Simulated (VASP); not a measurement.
# Which native defect does GaS form most easily?, part 3 of 17

Aim: formation energies of the vacancies and antisites of GaS, in the two limits of its composition. The start is a cell from a database of measured crystal structures.

VASP 6.6.1, plane waves and PAW; the level of theory is named at each step.

So far. Step 2 (The host at zero pressure): An edge changed by 10 % against the database cell. Without a dispersion term, weakly bound directions of a crystal swell by this much or more. Step 3 (Relax the host again, on a new basis): The run ended after 2 ionic steps, 0.000 eV below its first step, once forces and stress met EDIFFG = -0.02. The relaxed cell has a = 3.643, c = 17.038 Å (conventional setting).

### 4. The host's dielectric tensor, for the charge correction

Level of this step: PBE; plane waves and PAW (Ga, S) (VASP).

Charged cells interact with their images through the host's screening, so the correction needs its dielectric constant.

Contents of INCAR:

```
SYSTEM = GaS
PREC = Accurate
ENCUT = 300
EDIFF = 1E-08
NELM = 120
ISMEAR = 0
SIGMA = 0.05
LREAL = .FALSE.
ALGO = Normal
GGA = PE
NBANDS = 26
LWAVE = .FALSE.
LCHARG = .FALSE.
KPAR = 8
LEPSILON = .TRUE.
IBRION = 8
NSW = 1
```

Contents of POSCAR:

```
GaS
1.0
    3.6431081795      0.0000000000      0.0000000000
   -1.8215540898      3.1550242323      0.0000000000
    0.0000000000      0.0000000000     17.0378239567
Ga S
4 4
Direct
    0.6666666667      0.3333333333      0.8226865250
    0.3333333333      0.6666666667      0.3226865250
    0.6666666667      0.3333333333      0.6773134750
    0.3333333333      0.6666666667      0.1773134750
    0.6666666667      0.3333333333      0.3866971196
    0.3333333333      0.6666666667      0.8866971196
    0.6666666667      0.3333333333      0.1133028804
    0.3333333333      0.6666666667      0.6133028804
```

Contents of KPOINTS:

```
Automatic mesh
0
Gamma
7 7 2
0 0 0
```

Potentials, in the order of the species: Ga and S (PBE family, release 64).

Started as:

```
mpirun -np 8 vasp_std
```

Output:

```text
[... set-up lines as in an earlier step ...]
 entering main loop
       N       E                     dE             d eps       ncg     rms          rms(c)
DAV:   1     0.134160266670E+03    0.13416E+03   -0.10403E+04   832   0.733E+02
DAV:   2    -0.218387867331E+02   -0.15600E+03   -0.14964E+03  1084   0.160E+02
DAV:   3    -0.341665877918E+02   -0.12328E+02   -0.12236E+02  1110   0.497E+01
DAV:   4    -0.344110709916E+02   -0.24448E+00   -0.24402E+00  1062   0.799E+00
DAV:   5    -0.344177332105E+02   -0.66622E-02   -0.66588E-02  1146   0.129E+00    0.126E+01
DAV:   6    -0.334818664002E+02    0.93587E+00   -0.17833E+00   980   0.539E+00    0.860E+00
DAV:   7    -0.333768490279E+02    0.10502E+00   -0.81885E-01  1024   0.357E+00    0.160E+00
DAV:   8    -0.333621516594E+02    0.14697E-01   -0.85613E-02  1018   0.132E+00    0.743E-01
DAV:   9    -0.333636908088E+02   -0.15391E-02   -0.10335E-02  1060   0.502E-01    0.215E-01
DAV:  10    -0.333636412832E+02    0.49526E-04   -0.13064E-03  1054   0.166E-01    0.148E-01
DAV:  11    -0.333638667763E+02   -0.22549E-03   -0.42169E-04  1004   0.104E-01    0.349E-02
DAV:  12    -0.333638857114E+02   -0.18935E-04   -0.37809E-05  1150   0.295E-02    0.437E-02
DAV:  13    -0.333638907000E+02   -0.49886E-05   -0.15972E-05   972   0.196E-02    0.121E-02
DAV:  14    -0.333638909772E+02   -0.27724E-06   -0.14397E-06  1088   0.639E-03    0.340E-03
DAV:  15    -0.333638917264E+02   -0.74923E-06   -0.96659E-07  1044   0.390E-03    0.287E-03
DAV:  16    -0.333638915192E+02    0.20721E-06   -0.13393E-07  1036   0.178E-03    0.973E-04
DAV:  17    -0.333638914390E+02    0.80270E-07   -0.35209E-08   996   0.822E-04    0.102E-03
DAV:  18    -0.333638914410E+02   -0.20198E-08   -0.30347E-09   618   0.262E-04
   1 F= -.33363891E+02 E0= -.33363891E+02  d E =-.934240E-12
 Linear response reoptimize wavefunctions to high precision
DAV:   1    -0.333638914747E+02   -0.33704E-07   -0.14639E-09   632   0.200E-04
DAV:   2    -0.333638914748E+02   -0.96406E-10   -0.30824E-10   542   0.959E-05
 Linear response G [H, r] |phi>, progress :
  Direction:   1
       N       E                     dE             d eps       ncg     rms
RMM:   1    -0.170324696038E+03   -0.17032E+03   -0.38575E+01  2103   0.802E+01
RMM:   2    -0.126726026844E+03    0.43599E+02   -0.23452E+01  1416   0.228E+01
RMM:   3    -0.126989445690E+03   -0.26342E+00   -0.90330E-01  1446   0.436E+00
RMM:   4    -0.127008426371E+03   -0.18981E-01   -0.27403E-02  1548   0.828E-01
RMM:   5    -0.127009247718E+03   -0.82135E-03   -0.17498E-03  1549   0.186E-01
RMM:   6    -0.127009311790E+03   -0.64071E-04   -0.26926E-04  1594   0.516E-02
RMM:   7    -0.127009316392E+03   -0.46025E-05   -0.19488E-04  1601   0.225E-02
RMM:   8    -0.127009316464E+03   -0.71683E-07   -0.17633E-04  1638   0.164E-02
RMM:   9    -0.127009316226E+03    0.23838E-06   -0.32129E-04  1640   0.151E-02
RMM:  10    -0.127009317811E+03   -0.15859E-05    0.17933E-04  1606   0.149E-02
RMM:  11    -0.127009318844E+03   -0.10329E-05    0.38271E-04  1501   0.148E-02
RMM:  12    -0.127009319262E+03   -0.41795E-06    0.16203E-04  1465   0.147E-02
 Linear response G [H, r] |phi>, progress :
  Direction:   2
       N       E                     dE             d eps       ncg     rms
RMM:   1    -0.189420479385E+03   -0.18942E+03   -0.29267E+02  2036   0.788E+01
RMM:   2    -0.150304430758E+03    0.39116E+02   -0.21376E+01  1420   0.217E+01
RMM:   3    -0.150666413593E+03   -0.36198E+00   -0.81027E-01  1430   0.412E+00
RMM:   4    -0.150687317309E+03   -0.20904E-01   -0.27131E-02  1559   0.808E-01
RMM:   5    -0.150688123762E+03   -0.80645E-03   -0.16542E-03  1548   0.181E-01
RMM:   6    -0.150688185391E+03   -0.61628E-04   -0.29146E-04  1588   0.508E-02
RMM:   7    -0.150688190906E+03   -0.55156E-05   -0.23135E-04  1608   0.216E-02
RMM:   8    -0.150688192169E+03   -0.12629E-05   -0.23218E-04  1636   0.156E-02
RMM:   9    -0.150688191090E+03    0.10795E-05   -0.21269E-04  1657   0.144E-02
RMM:  10    -0.150688191179E+03   -0.89437E-07   -0.16924E-04  1620   0.141E-02
RMM:  11    -0.150688191906E+03   -0.72652E-06   -0.59115E-04  1493   0.140E-02
RMM:  12    -0.150688191792E+03    0.11365E-06   -0.54159E-04  1439   0.140E-02
 Linear response G [H, r] |phi>, progress :
  Direction:   3
       N       E                     dE             d eps       ncg     rms
RMM:   1    -0.170162259437E+03   -0.17016E+03    0.46651E+01  1918   0.830E+01
RMM:   2    -0.138676638357E+03    0.31486E+02   -0.24134E+01  1432   0.211E+01
RMM:   3    -0.138999639363E+03   -0.32300E+00   -0.12276E+00  1419   0.423E+00
RMM:   4    -0.139014557352E+03   -0.14918E-01   -0.56492E-02  1474   0.847E-01
RMM:   5    -0.139015522334E+03   -0.96498E-03   -0.32210E-03  1538   0.203E-01
RMM:   6    -0.139015621732E+03   -0.99398E-04   -0.38965E-04  1539   0.572E-02
RMM:   7    -0.139015632753E+03   -0.11021E-04   -0.18364E-04  1581   0.233E-02
RMM:   8    -0.139015633698E+03   -0.94532E-06   -0.17375E-04  1603   0.154E-02
RMM:   9    -0.139015633551E+03    0.14763E-06   -0.19532E-04  1623   0.137E-02
RMM:  10    -0.139015634122E+03   -0.57101E-06   -0.36481E-04  1572   0.134E-02
RMM:  11    -0.139015634274E+03   -0.15213E-06   -0.39064E-04  1516   0.133E-02
RMM:  12    -0.139015634050E+03    0.22347E-06   -0.14716E-04  1480   0.132E-02
 Linear response to external field (no local field effect), progress :
  Direction:   1
       N       E                     dE             d eps       ncg     rms          rms(c)
RMM:   1    -0.264376049176E+01   -0.26438E+01   -0.11889E+01  1573   0.552E+00
RMM:   2    -0.284272735919E+01   -0.19897E+00   -0.92777E-02  1443   0.114E+00
RMM:   3    -0.284576667084E+01   -0.30393E-02   -0.34986E-03  1487   0.185E-01
RMM:   4    -0.284592274434E+01   -0.15607E-03   -0.20710E-04  1535   0.407E-02
RMM:   5    -0.284593208231E+01   -0.93380E-05   -0.18127E-05  1537   0.973E-03
RMM:   6    -0.284593290453E+01   -0.82221E-06   -0.47317E-06  1565   0.338E-03
RMM:   7    -0.284593297423E+01   -0.69707E-07   -0.35121E-06  1500   0.198E-03
RMM:   8    -0.284593297741E+01   -0.31739E-08   -0.34895E-06  1356   0.171E-03
RMM:   9    -0.284593297229E+01    0.51216E-08   -0.37564E-06  1258   0.166E-03
RMM:  10    -0.284593294987E+01    0.22417E-07   -0.21585E-06  1209   0.165E-03
RMM:  11    -0.284593297143E+01   -0.21556E-07   -0.24786E-06  1166   0.166E-03
 change of polarisation eV/A/(eV/A) component  1 :     5.692    -1.769    -0.000
 dielectric tensor                  component  1 :     6.259    -1.634    -0.000
 Linear response to external field (no local field effect), progress :
  Direction:   2
       N       E                     dE             d eps       ncg     rms          rms(c)
[...]
RMM:  10    -0.175892699599E+01   -0.54604E-04   -0.26381E-06  1525   0.661E-03    0.594E-03
RMM:  11    -0.175894884527E+01   -0.21849E-04   -0.29972E-06  1420   0.534E-03    0.133E-03
RMM:  12    -0.175896662091E+01   -0.17776E-04    0.78610E-06  1560   0.148E-03    0.583E-04
RMM:  13    -0.175897012233E+01   -0.35014E-05   -0.41466E-05  1548   0.111E-03    0.142E-04
RMM:  14    -0.175896984375E+01    0.27858E-06   -0.17015E-06  1485   0.941E-04    0.868E-05
RMM:  15    -0.175896896109E+01    0.88266E-06   -0.16454E-05  1322   0.906E-04    0.505E-05
RMM:  16    -0.175896869237E+01    0.26872E-06    0.22653E-05  1283   0.902E-04    0.666E-06
 change of polarisation eV/A/(eV/A) component  3 :     0.000    -0.000     3.217
 dielectric tensor                  component  3 :     0.000    -0.000     3.972
 Linear response DOF=           4
 Linear response progress:
  Degree of freedom:   1/  4
       N       E                     dE             d eps       ncg     rms          rms(c)
RMM:   1    -0.928925243571E-02   -0.92893E-02   -0.11093E-03  5233   0.491E-01
RMM:   2    -0.862299938480E-02    0.66625E-03   -0.88435E-04  4542   0.125E-01    0.814E-02
RMM:   3    -0.852613139548E-02    0.96868E-04   -0.28146E-05  4626   0.231E-02    0.478E-02
RMM:   4    -0.841988595791E-02    0.10625E-03   -0.65329E-06  4435   0.215E-02    0.439E-03
RMM:   5    -0.841781933579E-02    0.20666E-05    0.47511E-06  4749   0.366E-03    0.283E-03
RMM:   6    -0.841659341918E-02    0.12259E-05    0.41491E-06  4574   0.234E-03    0.789E-04
RMM:   7    -0.841787384554E-02   -0.12804E-05    0.12911E-06  4802   0.569E-04    0.248E-04
RMM:   8    -0.841766763231E-02    0.20621E-06    0.15648E-07  4678   0.359E-04    0.556E-05
RMM:   9    -0.841754021209E-02    0.12742E-06    0.31026E-07  5009   0.109E-04    0.266E-05
RMM:  10    -0.841747476607E-02    0.65446E-07   -0.12043E-07  4945   0.694E-05    0.560E-06
RMM:  11    -0.841748371324E-02   -0.89472E-08   -0.55373E-08  5362   0.573E-05    0.523E-06
 first order change of Fermi-energy   0.12203E-05
 force on displaced ion       1 direction 1 :  -6.589  -0.001   0.000
 Born effective charge ion    1 direction 1 :   2.349   0.000  -0.000
 Linear response progress:
  Degree of freedom:   2/  4
       N       E                     dE             d eps       ncg     rms          rms(c)
RMM:   1    -0.200619225425E-01   -0.20062E-01   -0.13201E-03  2063   0.521E-01
RMM:   2    -0.176256824157E-01    0.24362E-02   -0.19781E-03  1395   0.158E-01    0.103E-01
RMM:   3    -0.172019126414E-01    0.42377E-03   -0.36111E-04  1505   0.447E-02    0.620E-02
RMM:   4    -0.169094850155E-01    0.29243E-03   -0.16878E-04  1489   0.409E-02    0.274E-02
RMM:   5    -0.168303762095E-01    0.79109E-04   -0.58969E-05  1516   0.233E-02    0.135E-02
RMM:   6    -0.168374246541E-01   -0.70484E-05   -0.17036E-05  1479   0.600E-03    0.623E-03
RMM:   7    -0.168455308153E-01   -0.81062E-05   -0.12148E-05  1492   0.257E-03    0.206E-03
RMM:   8    -0.168470954973E-01   -0.15647E-05   -0.72397E-06  1493   0.107E-03    0.405E-04
RMM:   9    -0.168465307623E-01    0.56473E-06   -0.33654E-06  1503   0.413E-04    0.112E-04
RMM:  10    -0.168465113552E-01    0.19407E-07   -0.21003E-06  1580   0.153E-04    0.487E-05
RMM:  11    -0.168464607650E-01    0.50590E-07   -0.19634E-06  1573   0.938E-05    0.141E-05
RMM:  12    -0.168463994327E-01    0.61332E-07   -0.12339E-06  1634   0.768E-05    0.613E-06
RMM:  13    -0.168463673834E-01    0.32049E-07   -0.94719E-07  1647   0.712E-05    0.269E-06
RMM:  14    -0.168463528893E-01    0.14494E-07   -0.90162E-07  1723   0.691E-05    0.169E-06
RMM:  15    -0.168463565966E-01   -0.37073E-08   -0.52051E-07  1670   0.675E-05    0.901E-07
RMM:  16    -0.168463567151E-01   -0.11846E-09   -0.57627E-07  1622   0.670E-05    0.357E-07
RMM:  17    -0.168463622871E-01   -0.55720E-08   -0.59049E-07  1454   0.667E-05    0.159E-07
RMM:  18    -0.168463628381E-01   -0.55103E-09   -0.60550E-07  1380   0.667E-05    0.860E-08
 first order change of Fermi-energy   0.20980E-01
 force on displaced ion       1 direction 3 :   0.000  -0.000 -14.597
 Born effective charge ion    1 direction 3 :  -0.000   0.000   0.780
 Linear response progress:
  Degree of freedom:   3/  4
       N       E                     dE             d eps       ncg     rms          rms(c)
RMM:   1    -0.100977404710E+00   -0.10098E+00    0.38728E-02  6078   0.157E+00
RMM:   2    -0.101027768141E+00   -0.50363E-04   -0.23956E-03  4230   0.212E-01    0.125E-01
RMM:   3    -0.101366721911E+00   -0.33895E-03   -0.18721E-04  4502   0.518E-02    0.645E-02
RMM:   4    -0.101784263733E+00   -0.41754E-03   -0.86385E-05  4315   0.346E-02    0.135E-02
RMM:   5    -0.101789196773E+00   -0.49330E-05   -0.17439E-06  4757   0.101E-02    0.608E-03
RMM:   6    -0.101771860651E+00    0.17336E-04   -0.73759E-07  4761   0.228E-03    0.333E-03
RMM:   7    -0.101789150923E+00   -0.17290E-04   -0.94946E-07  4359   0.166E-03    0.255E-04
RMM:   8    -0.101785289704E+00    0.38612E-05    0.18585E-07  4989   0.491E-04    0.976E-05
RMM:   9    -0.101784637322E+00    0.65238E-06   -0.10044E-06  4959   0.302E-04    0.803E-05
RMM:  10    -0.101784691011E+00   -0.53689E-07   -0.42525E-07  5253   0.242E-04    0.239E-05
RMM:  11    -0.101784707330E+00   -0.16319E-07   -0.50356E-07  5418   0.226E-04    0.182E-05
RMM:  12    -0.101784802594E+00   -0.95264E-07   -0.28001E-07  5397   0.225E-04    0.318E-06
RMM:  13    -0.101784814440E+00   -0.11846E-07   -0.19989E-07  5545   0.222E-04    0.122E-06
RMM:  14    -0.101784815348E+00   -0.90768E-09   -0.32238E-07  5224   0.221E-04    0.592E-07
RMM:  15    -0.101784820038E+00   -0.46906E-08   -0.27475E-07  5196   0.221E-04    0.637E-07
RMM:  16    -0.101784818748E+00    0.12903E-08   -0.34210E-07  5121   0.221E-04    0.290E-07
RMM:  17    -0.101784818500E+00    0.24779E-09   -0.37048E-07  5184   0.221E-04    0.147E-07
RMM:  18    -0.101784820088E+00   -0.15881E-08   -0.38635E-07  5182   0.221E-04    0.119E-07
RMM:  19    -0.101784818286E+00    0.18022E-08   -0.37815E-07  5163   0.221E-04    0.535E-08
 first order change of Fermi-energy  -0.44742E-04
 force on displaced ion       5 direction 1 :  -6.604  -0.001  -0.000
 Born effective charge ion    5 direction 1 :  -2.399   0.000  -0.000
 Linear response progress:
  Degree of freedom:   4/  4
       N       E                     dE             d eps       ncg     rms          rms(c)
RMM:   1    -0.140745548372E+00   -0.14075E+00    0.16494E-02  1798   0.155E+00
RMM:   2    -0.137226552473E+00    0.35190E-02   -0.34468E-03  1329   0.251E-01    0.125E-01
RMM:   3    -0.137042539217E+00    0.18401E-03   -0.29860E-04  1439   0.627E-02    0.585E-02
RMM:   4    -0.137007690690E+00    0.34849E-04   -0.12760E-04  1480   0.310E-02    0.287E-02
RMM:   5    -0.137006659586E+00    0.10311E-05   -0.58293E-05  1510   0.196E-02    0.114E-02
RMM:   6    -0.136995143204E+00    0.11516E-04    0.36792E-07  1471   0.538E-03    0.397E-03
RMM:   7    -0.136994489233E+00    0.65397E-06    0.74130E-07  1496   0.198E-03    0.129E-03
RMM:   8    -0.136997505552E+00   -0.30163E-05   -0.12388E-06  1521   0.875E-04    0.327E-04
RMM:   9    -0.136997860686E+00   -0.35513E-06   -0.10201E-06  1548   0.456E-04    0.813E-05
RMM:  10    -0.136997718943E+00    0.14174E-06   -0.33296E-07  1595   0.285E-04    0.386E-05
RMM:  11    -0.136997936227E+00   -0.21728E-06    0.80392E-08  1579   0.269E-04    0.236E-05
RMM:  12    -0.136998062394E+00   -0.12617E-06   -0.23359E-08  1689   0.245E-04    0.109E-05
RMM:  13    -0.136998181409E+00   -0.11901E-06   -0.24914E-07  1704   0.239E-04    0.565E-06
RMM:  14    -0.136998164065E+00    0.17343E-07   -0.16561E-08  1804   0.234E-04    0.167E-06
RMM:  15    -0.136998177820E+00   -0.13755E-07   -0.19682E-07  1767   0.232E-04    0.123E-06
RMM:  16    -0.136998176937E+00    0.88321E-09   -0.61255E-08  1614   0.231E-04    0.468E-07
 first order change of Fermi-energy  -0.35736E+00
 force on displaced ion       5 direction 3 :  -0.000  -0.000  -8.680
 Born effective charge ion    5 direction 3 :   0.000  -0.000  -0.775
 Born effective charges drift removed
 Linear response finished
```

It took 4.8 min on 8 MPI ranks of Intel Xeon Platinum 8259CL at 2.50GHz (Skylake/Cascade Lake), shared host; peak memory 4.1 GiB.

[end of part 3 of 17]

[Lines on the potential files, build, host, timing and source positions are cut from VASP's logs without a mark.]

[Logs are printed without paths, hosts, clocks, repeated set-up lines and the standing remarks that a program may print on its own settings, such as how far it seeks lower states.]

[Hosts, paths, dates, database ids (printed as entryN), source tags and the programs' standing remarks are cut or masked in the printed files.]

[In band tables of VASP the shares of atoms and orbitals are scaled to a sum of 1 inside the atoms' spheres.]

[Runs that stopped without an error message from VASP are left out.]
